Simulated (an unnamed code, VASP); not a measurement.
# Cross-check of GaP between VASP and the unnamed code

Aim: how closely do two programs agree when they are given the same cell, functional and k mesh?

Program: the unnamed code. Level of theory: plane waves, with VASP 6.6.1 beside it; zone-centre phonons at LDA and relaxation of cell and atoms at r2SCAN with rVV10. Results are calculated unless marked as measured.

## 1. Set-up

Symmetry: F-43m, No. 216, cubic system. Conventional cell: a = 5.392 Å, b = 5.392 Å, c = 5.392 Å, α = 90.00°, β = 90.00°, γ = 90.00°. Ga has 4 P at 2.33 Å nearest. Nearest to P lie 4 Ga at 2.33 Å. Farther neighbours are not listed.

Structure file:

```cif
data_structure
_symmetry_space_group_name_H-M 'P 1'
_symmetry_Int_Tables_number 1
_cell_length_a 3.8130
_cell_length_b 3.8130
_cell_length_c 3.8130
_cell_angle_alpha 60.000
_cell_angle_beta 60.000
_cell_angle_gamma 60.000
_cell_volume 39.20
loop_
_atom_site_label
_atom_site_type_symbol
_atom_site_fract_x
_atom_site_fract_y
_atom_site_fract_z
_atom_site_occupancy
Ga1 Ga 0.00000 0.00000 0.00000 1
P2 P 0.75000 0.75000 0.75000 1
```

## 2. VASP: zone-centre phonons, LDA

Second derivatives magnify differences that forces hide, and they need a tight electronic threshold.

Lines of VASP's logs that name or quote its potential files are left out.

Input file INCAR:

```
SYSTEM = GaP
PREC = Accurate
ENCUT = 450
EDIFF = 1E-08
NELM = 100
ISMEAR = 0
SIGMA = 0.03
LREAL = .FALSE.
ALGO = Normal
GGA = CA
NBANDS = 15
LORBIT = 11
LWAVE = .FALSE.
LCHARG = .FALSE.
KPAR = 4
IBRION = 6
NFREE = 2
POTIM = 0.015
NSW = 1
ISIF = 2
```

Input file POSCAR:

```
GaP
1.0
    0.0000000000      2.6962180289      2.6962180289
    2.6962180289      0.0000000000      2.6962180289
    2.6962180289      2.6962180289      0.0000000000
Ga P
1 1
Direct
    0.0000000000      0.0000000000      0.0000000000
    0.7500000000      0.7500000000      0.7500000000
```

Input file KPOINTS:

```
Automatic mesh
0
Gamma
10 10 10
0 0 0
```

Potentials, in the order of the species: Ga_d and P (LDA family, release 64).

The run is started by

```sh
$ mpirun -np 4 vasp_std
```

Numbers of over 12 decimals in the logs are rounded to 6 here.

What it wrote:

```text
[banner, memory and clock lines left out]
running    4 mpi-ranks, on    1 nodes
 distrk:  each k-point on    1 cores,    4 groups
 distr:  one band on    1 cores,    1 groups

 POSCAR found type information on POSCAR GaP
 POSCAR found :  2 types and       2 ions
 LDA part: xc-table for (Slater(with rela. corr.)+CA(PZ))
 , standard interpolation
 POSCAR, INCAR and KPOINTS ok, starting setup
 FFT: planning ... GRIDC
 FFT: planning ... GRID_SOFT
 FFT: planning ... GRID
 WAVECAR not read
 entering main loop
       N       E                     dE             d eps       ncg     rms          rms(c)
DAV:   1     0.768714154945E+02    0.76871E+02   -0.85155E+03  1434   0.160E+03
DAV:   2    -0.464962906734E+01   -0.81521E+02   -0.77774E+02  1599   0.308E+02
DAV:   3    -0.106901285056E+02   -0.60405E+01   -0.60196E+01  1795   0.682E+01
DAV:   4    -0.107838640549E+02   -0.93736E-01   -0.93715E-01  1758   0.916E+00
DAV:   5    -0.107857474786E+02   -0.18834E-02   -0.18833E-02  1874   0.113E+00    0.449E+00
DAV:   6    -0.105077501396E+02    0.27800E+00   -0.38771E-01  2177   0.113E+01    0.290E+00
DAV:   7    -0.104573080554E+02    0.50442E-01   -0.93154E-02  1815   0.223E+00    0.107E+00
DAV:   8    -0.104526791578E+02    0.46289E-02   -0.12303E-02  1852   0.128E+00    0.211E-01
DAV:   9    -0.104526410281E+02    0.38130E-04   -0.10422E-03  2065   0.420E-01    0.628E-02
DAV:  10    -0.104526382664E+02    0.27617E-05   -0.52484E-05  2202   0.895E-02    0.247E-02
DAV:  11    -0.104526443693E+02   -0.61029E-05   -0.88676E-06  1789   0.440E-02    0.753E-03
DAV:  12    -0.104526441649E+02    0.20434E-06   -0.50886E-07  1873   0.783E-03    0.505E-03
DAV:  13    -0.104526441413E+02    0.23588E-07   -0.20284E-07  1831   0.456E-03    0.915E-04
DAV:  14    -0.104526441405E+02    0.87948E-09   -0.93783E-09  1256   0.119E-03
   1 F= -.10452644E+02 E0= -.10452644E+02  d E =-.704077E-24
[...]
2 F= -.10451463E+02 E0= -.10451463E+02  d E =-.668058E-18
[...]
3 F= -.10451463E+02 E0= -.10451463E+02  d E =-.677555E-18
[...]
4 F= -.10451465E+02 E0= -.10451465E+02  d E =-.676675E-18
 Finite differences progress:
  Degree of freedom:   2/  2
  Displacement:        1/  2
  Total:               3/  4
 bond charge predicted
       N       E                     dE             d eps       ncg     rms          rms(c)
DAV:   1    -0.104498137670E+02    0.16517E-02   -0.25259E-01  5158   0.221E+00    0.176E-01
DAV:   2    -0.104515786532E+02   -0.17649E-02   -0.20677E-02  6847   0.915E-01    0.882E-02
DAV:   3    -0.104514720893E+02    0.10656E-03   -0.42865E-04  6645   0.188E-01    0.309E-02
DAV:   4    -0.104514662499E+02    0.58394E-05   -0.59951E-05  6814   0.720E-02    0.781E-03
DAV:   5    -0.104514653605E+02    0.88944E-06   -0.99706E-06  5830   0.258E-02    0.487E-03
DAV:   6    -0.104514654508E+02   -0.90294E-07   -0.51475E-07  6708   0.586E-03    0.144E-03
DAV:   7    -0.104514654181E+02    0.32646E-07   -0.13186E-07  6419   0.271E-03    0.179E-04
DAV:   8    -0.104514654201E+02   -0.20109E-08   -0.20339E-08  5893   0.912E-04
   5 F= -.10451465E+02 E0= -.10451465E+02  d E =-.676385E-18
 Finite differences progress:
  Degree of freedom:   2/  2
  Displacement:        2/  2
  Total:               4/  4
```

OUTCAR, selected parts (step 2):

```text
ion  position               nearest neighbor table
   1  0.000  0.000  0.000-   2 2.33   2 2.33   2 2.33   2 2.33
   2  0.750  0.750  0.750-   1 2.33   1 2.33   1 2.33   1 2.33

  LATTYP: Found a face centered cubic cell.
 ALAT       =     5.3924360578

 Subroutine GETGRP returns: Found 24 space group operations
 (whereof 24 operations were pure point group operations)

The static configuration has the point symmetry T_d .

 Found     47 irreducible k-points:

   k-points           NKPTS =     47   k-points in BZ     NKDIM =     47   number of bands    NBANDS=     15

   dimension x,y,z NGX =    28 NGY =   28 NGZ =   28
   dimension x,y,z NGXF=    56 NGYF=   56 NGZF=   56

   ENCUT  =  450.0 eV  33.07 Ry    5.75 a.u.   6.60  6.60  6.60*2*pi/ulx,y,z

   NELECT =      18.0000    total number of electrons

 k-points in reciprocal lattice and weights: Automatic mesh
   0.00000000  0.00000000  0.00000000       0.001
   0.10000000  0.00000000  0.00000000       0.008
   0.20000000  0.00000000  0.00000000       0.008
   0.30000000  0.00000000  0.00000000       0.008
   0.40000000  0.00000000  0.00000000       0.008
   0.50000000  0.00000000  0.00000000       0.004
   0.10000000  0.10000000  0.00000000       0.006
   0.20000000  0.10000000  0.00000000       0.024
   0.30000000  0.10000000  0.00000000       0.024
[...]
-0.30000000  0.40000000  0.20000000       0.024
  -0.30000000  0.50000000  0.20000000       0.012

 average (electrostatic) potential at core
       1 -66.2681       2 -84.3165

 E-fermi :   5.0536

 k-point     1 :       0.0000    0.0000    0.0000
  band No.  band energies     occupation
    ...
      5      -9.8154      2.00000
      6      -7.9147      2.00000
      7       4.7930      2.00000
      8       4.8411      2.00000
      9       4.8869      2.00000
     10       6.7453      0.00000
     11       8.5986      0.00000
     12       8.6245      0.00000
     13       8.6529      0.00000
     14      13.4790      0.00000
    ...

 k-point     2 :       0.1000    0.0000    0.0000
  band No.  band energies     occupation
    ...
      5      -9.8154      2.00000
      6      -7.7793      2.00000
      7       3.6474      2.00000
      8       4.6299      2.00000
      9       4.6932      2.00000
     10       7.2755      0.00000
     11       8.8565      0.00000
     12       8.9014      0.00000
     13       8.9835      0.00000
     14      14.1255      0.00000
    ...

 k-point     3 :       0.2000    0.0000    0.0000
  band No.  band energies     occupation
    ...
      5      -9.8148      2.00000
      6      -7.3864      2.00000
      7       1.7772      2.00000
      8       4.2788      2.00000
      9       4.3423      2.00000
     10       7.1230      0.00000
     11       9.3165      0.00000
     12       9.3785      0.00000
     13      10.3866      0.00000
     14      13.7226      0.00000
    ...

  Total       -0.0049891     -0.0022372     -0.0022372      0.0000000     -0.1213841      0.0000000
  in kB       -0.2039087     -0.0914365     -0.0914365      0.0000000     -4.9610948      0.0000000
  external PRESSURE =      -0.1289272 kB  Pullay stress =       0.0000000 kB

  energy-cutoff  :      450.00
  volume of cell :       39.20
      direct lattice vectors                 reciprocal lattice vectors
     0.000000000  2.696218029  2.696218029    -0.185444943  0.185444943  0.185444943
     2.696218029  0.000000000  2.696218029     0.185444943 -0.185444943  0.185444943
     2.696218029  2.696218029  0.000000000     0.185444943  0.185444943 -0.185444943

 POSITION                                       TOTAL-FORCE (eV/Angst)
 -----------------------------------------------------------------------------------
      0.00000      0.00000      0.00000        -0.157199      0.000000      0.000000
      4.02933      4.04433      4.04433         0.157199      0.000000      0.000000
 -----------------------------------------------------------------------------------
    total drift:                               -0.000079     -0.000001     -0.000001

  FREE ENERGIE OF THE ION-ELECTRON SYSTEM (eV)
  ---------------------------------------------------
  free  energy   TOTEN  =       -10.4514654201 eV

  energy  without entropy=      -10.4514654201  energy(sigma->0) =      -10.45146542

 Eigenvectors and eigenvalues of the dynamical matrix
 ----------------------------------------------------

   1 f  =   10.929158 THz    68.669926 2PiTHz  364.557477 cm-1    45.199346 meV
             X         Y         Z           dx          dy          dz
      0.000000  0.000000  0.000000     0.554735    0.000000   -0.000000
      4.044327  4.044327  4.044327    -0.832027   -0.000000   -0.000000

   2 f  =   10.929158 THz    68.669926 2PiTHz  364.557477 cm-1    45.199346 meV
             X         Y         Z           dx          dy          dz
      0.000000  0.000000  0.000000     0.000000    0.554735    0.000000
      4.044327  4.044327  4.044327     0.000000   -0.832027    0.000000

   3 f  =   10.929158 THz    68.669926 2PiTHz  364.557477 cm-1    45.199346 meV
             X         Y         Z           dx          dy          dz
      0.000000  0.000000  0.000000     0.000000    0.000000   -0.554735
      4.044327  4.044327  4.044327     0.000000    0.000000    0.832027

   4 f/i=    0.001600 THz     0.010052 2PiTHz    0.053366 cm-1     0.006617 meV
             X         Y         Z           dx          dy          dz
      0.000000  0.000000  0.000000     0.812206    0.178573   -0.026488
      4.044327  4.044327  4.044327     0.541520    0.119060   -0.017660

   5 f/i=    0.001600 THz     0.010052 2PiTHz    0.053366 cm-1     0.006617 meV
             X         Y         Z           dx          dy          dz
      0.000000  0.000000  0.000000    -0.180430    0.806984   -0.092146
      4.044327  4.044327  4.044327    -0.120298    0.538038   -0.061436

   6 f/i=    0.001600 THz     0.010052 2PiTHz    0.053366 cm-1     0.006617 meV
             X         Y         Z           dx          dy          dz
      0.000000  0.000000  0.000000     0.005914    0.095695    0.826484
      4.044327  4.044327  4.044327     0.003943    0.063802    0.551040

 ELASTIC MODULI CONTR FROM IONIC RELAXATION (kBar)
 Direction    XX          YY          ZZ          XY          YZ          ZX
 --------------------------------------------------------------------------------
 XX          -0.0000     -0.0000     -0.0000     -0.0000     -0.0000      0.0000
 YY          -0.0000     -0.0000     -0.0000     -0.0000     -0.0000      0.0000
 ZZ          -0.0000     -0.0000     -0.0000     -0.0000     -0.0000      0.0000
 XY          -0.0000     -0.0000     -0.0000   -255.4111      0.0000      0.0000
 YZ          -0.0000     -0.0000     -0.0000      0.0000   -255.4111      0.0000
 ZX           0.0000      0.0000      0.0000      0.0000      0.0000   -255.4111
 --------------------------------------------------------------------------------

 total charge
# of ion       s       p       d       tot
------------------------------------------
    1        0.877   0.896  10.018  11.791
    2        1.023   1.533   0.000   2.556
--------------------------------------------------
tot          1.900   2.429  10.018  14.347

[... 3 further parts left out ...]
```

The last energy, forces, stress and levels in OUTCAR belong to the last displaced cell, not to the cell of POSCAR.

## 3. The unnamed code: zone-centre phonons, LDA

The unnamed code runs on its default PAW (the set named soft_2) files.

The same cell, functional (in two slightly different forms), mesh and smearing now go to the unnamed code, which takes its cutoff from its data sets.

Input file input.yaml:

```yaml
crystal:
  lattice:
    - [0.0, 2.6962180289, 2.6962180289]
    - [2.6962180289, 0.0, 2.6962180289]
    - [2.6962180289, 2.6962180289, 0.0]
  atoms:
    - { symbol: Ga, position: [0.0, 0.0, 0.0] }
    - { symbol: P, position: [0.75, 0.75, 0.75] }
hamiltonian:
  xc: lda
  pseudopotentials: { kind: paw }
kpoints:
  mp_grid: { grid: [10, 10, 10] }
scf:
  occupations: { method: gaussian, width: 0.03 }
phonons:
  method: dfpt
  qpoints: [[0, 0, 0]]
```

The run is started by

```sh
$ dft run input.yaml --threads 4 --pin off --max-ram 9216MiB --backend cpu --events-out ev --progress --plain --runs-dir out
```

What it wrote:

```text
zone centre: on kpoints.mp_grid the ground state, and the responses unless they are solved on pairs of k-points, stand on 102 of the mesh's 1000 k-points, reduced under 8 symmetry operations, with k and −k counted as one. Each operation leaves every solved displacement unchanged or reverses it
Engine: dft, aarch64-unknown-linux-gnu
Pseudopotentials: kind: paw
Pseudopotential: Ga, paw, valence charge 13, recommended cutoff 420 eV (normal), Ga.paw
Pseudopotential: P, paw, valence charge 5, recommended cutoff 420 eV (normal), P.paw
Functional definition: SPW92
  exchange = slater_x
  correlation = pw_c
Crystal: 2 atoms, lattice volume = 39.201 Å³
Basis set: ecut = 420 eV, 749 PW (Γ), exchange–correlation on 54×54×54 points (8 copies of the dense FFT grid, shifted against one another)
Bands: 13, of which v1, the nominal top of the filled ones, is band 9 counted from 1 (8 counted from 0)
Symmetry: 24 space group operations
k-points: 102 of 1000 (irreducible under 8 space group operations, time reversal used)
Non-local potential: Ga, projectors of the file, l = 0: 2, l = 1: 2, l = 2: 3, l = 3: 1
Non-local potential: P, projectors of the file, l = 0: 2, l = 1: 2, l = 2: 2
PAW form: soft (Blöchl's): semilocal exchange-correlation on the pseudo side does not see the compensation charge
PAW frozen core: Ga, regenerated for the run's functional, and the local potential with it (the file was generated under x = pbe(κ = 0.804, μ = 0.219515), c = pbe(β = 0.066725))
PAW frozen core: P, regenerated for the run's functional, and the local potential with it (the file was generated under x = pbe(κ = 0.804, μ = 0.219515), c = pbe(β = 0.066725))
PAW one-centre angular grid: Ga, 590 points (default); XC on 64 Gauss nodes
PAW one-centre angular grid: P, 110 points (default); XC on 64 Gauss nodes
Initial density: superposition of atomic densities (neutral atoms: chi_scale 0, normalization atom), corrected by the library's trained network
Initial wavefunctions: pseudopotential atomic-orbital guess
Functional: x = slater, c = lda
SCF iter   1: F=—  HF=-4433.774036 eV  |F-HF|=—  |Δ(HF+E_count)|=         —  Δρ=6.46e-3  dr2=1.61e-2  ethr=1.77e-3  ⟨swp⟩=6.3  Hψ=8951  notcnv=0
preconditioner: auto → none  [insulator: Δε(μ)=1.346 eV  Ē_g=15.642 eV  σ=0.030 eV  W_gap=1.00  n_scr=14 (ndim 8)  ℏωp=25.2 eV  f_vac=0.009  D(μ)=0.00/eV (n_scr^D=0)  ε∞_Penn≈3.6]
SCF iter   2: F=—  HF=-4433.768402 eV  |F-HF|=—  |Δ(HF+E_count)|=   5.63e-3  Δρ=3.08e-3  dr2=1.58e-3  ethr=8.96e-5  ⟨swp⟩=3.0  Hψ=2949  notcnv=0
SCF iter   3: F=—  HF=-4433.768004 eV  |F-HF|=—  |Δ(HF+E_count)|=   3.98e-4  Δρ=9.75e-4  dr2=2.73e-4  ethr=8.76e-6  ⟨swp⟩=2.0  Hψ=2639  notcnv=0
SCF iter   4: F=—  HF=-4433.767904 eV  |F-HF|=—  |Δ(HF+E_count)|=   1.00e-4  Δρ=3.75e-4  dr2=2.42e-5  ethr=1.52e-6  ⟨swp⟩=2.0  Hψ=2219  notcnv=0
SCF iter   5: F=—  HF=-4433.767901 eV  |F-HF|=—  |Δ(HF+E_count)|=   3.49e-6  Δρ=1.98e-5  dr2=9.62e-8  ethr=1.34e-7  ⟨swp⟩=2.9  Hψ=2277  notcnv=0
SCF iter   6: F=—  HF=-4433.767899 eV  |F-HF|=—  |Δ(HF+E_count)|=   1.24e-6  Δρ=4.06e-6  dr2=6.15e-9  ethr=5.34e-10  ⟨swp⟩=2.5  Hψ=2315  notcnv=0
SCF iter   7: F=—  HF=-4433.767899 eV  |F-HF|=—  |Δ(HF+E_count)|=   1.61e-9  Δρ=4.31e-7  dr2=8.11e-11  ethr=3.41e-11  ⟨swp⟩=2.1  Hψ=2250  notcnv=0
SCF iter   8: F=-4433.767899 eV  HF=-4433.767899 eV  |F-HF|=5.46e-12  |Δ(HF+E_count)|=  1.27e-11  Δρ=1.09e-7  dr2=2.34e-12  ethr=1.00e-12  ⟨swp⟩=8.3  Hψ=7832  notcnv=0
SCF 1 converged in 8 iterations: F = -4433.767899 eV  dr2 = 2.34e-12
  greatest PAW one-centre occupation: 0.994 electrons in one spin orbital (limit 2), on the Ga atom at site 0 (counted from 0), in its partial waves of l = 2
DFPT response loops at Γ: preconditioner auto → none (the input reference at scf.mixing.eps_inf says where Resta's filter doesn't serve); β = 0.50; Broyden in place of MSR1
SCF converged after 8 iterations
Free energy (F): -4433.767899 eV
Harris-Foulkes:  -4433.767899 eV  (|F-HF|=5.46e-12)
Internal energy: -4433.767899 eV  (E = F + TS)
E sigma→0 (E₀):  -4433.767899 eV
Fermi energy:    7.952025 eV
--- Per-component energies (eV) ---
  E_band       = -58.488148
  E_kinetic    = 187.661203
  E_local      = -2184.290248  (includes V_loc(G=0)·N_el)
  E_nonlocal   = 462.034349
  E_hartree    = 1009.175585
  E_xc         = -130.650083
  E_vxc        = -120.333996  (∫ρ·V_xc dr)
  E_paw        = -2452.765347  (= ΣΔE_a)
  E_vpaw       = -421.910427  (= ΣTr[D̂ρ^β])
  E_aug_tail   = -0.000126  (compensation charges beyond the density's cutoff)
  E_ewald      = -1326.779064
  E_core_change = 1.845831  (= ΣΔE_core)
  E_smearing   = -0.000000  (= −TS)
  E_closure    = -0.000000  (closes the sum)
  Σ components = -4433.767899   (vs F -4433.767899, Δ=0.00e0)
--- Band table (eV; the first three rows and the last of 102) ---
  k-point 0: bands = [... 5 lower, -5.5130, 7.2520, 7.2520, 7.2520, 9.1282, 11.0302, 11.0302, 11.0302]
  k-point 1: bands = [... 5 lower, -5.3774, 6.0288, 7.0862, 7.0862, 9.6729, 11.2794, 11.2794, 11.3882]
  k-point 2: bands = [... 5 lower, -4.9837, 4.1584, 6.7310, 6.7310, 9.5335, 11.7548, 11.7548, 12.7802]
  k-point 101: bands = [... 5 lower, -2.2657, 0.4440, 3.5575, 3.6848, 11.2200, 11.4595, 14.0097, 14.0282]
--- Phonons (Γ-DFPT): 2 representative perturbations + reference, on 102 of 1000 k-points (Σ response iterations 6) ---
  k mesh reduced under 8 symmetry operations, with k and −k counted as one. Each operation leaves every solved displacement unchanged or reverses it
  ASR residual: 1.786e-5 → 0.000e0 eV/Å²; symmetrization residual: 3.103e-6 eV/Å²
  ASR residual per site (eV/Å²): 1.73e-5 1.79e-5
  Γ frequencies (cm⁻¹): 0.00 0.00 0.00 364.50 364.50 364.50
  non-analytic LO–TO correction: not included (Born effective charges unavailable; polar crystals: no LO–TO splitting at Γ)
--- Phonons (arbitrary-q DFPT): 1 explicit q-point ---
  q = [0, 0, 0] (of the zone-centre solve; hermiticity 5.92e-7, symmetrization 2.60e-13): -0.00 0.00 0.00 364.50 364.50 364.50
  sum rule: each row above includes the acoustic sum rule's correction from the zone centre's row sums; it moved no ω² by more than (0.40 cm⁻¹)²
```

Elapsed: 5.7 s, on 4 threads of Arm Neoverse V1, shared host; peak memory 0.45 GiB.

Reading the cycles: dr2 is the Hartree energy of the density residual (eV), the measure of convergence; HF is the Harris–Foulkes estimate of the energy, which meets the free energy F at convergence.

## 4. Side by side

Known differences besides the PAW data sets themselves: the two LDA forms differ slightly; the cutoff is 420 eV in the unnamed code and 450 eV in VASP; the unnamed code makes its cores anew for this functional, VASP keeps those of its LDA data sets; VASP uses finite displacements, the unnamed code perturbation theory. Total energies have different zeros and are not compared.

Both answers:

```csv
quantity,unnamed code,VASP,difference
mode 4 to 6 (cm⁻¹),364.5,364.6,-0.02 %
```

[end of part 1 of 2]

[Lines on the potential files, build, host, timing and source positions are cut from VASP's logs without a mark.]

[Logs are printed without paths, hosts, clocks, repeated set-up lines and the standing remarks that a program may print on its own settings, such as how far it seeks lower states.]

[Hosts, paths, dates, database ids (printed as entryN), source tags and the programs' standing remarks are cut or masked in the printed files.]
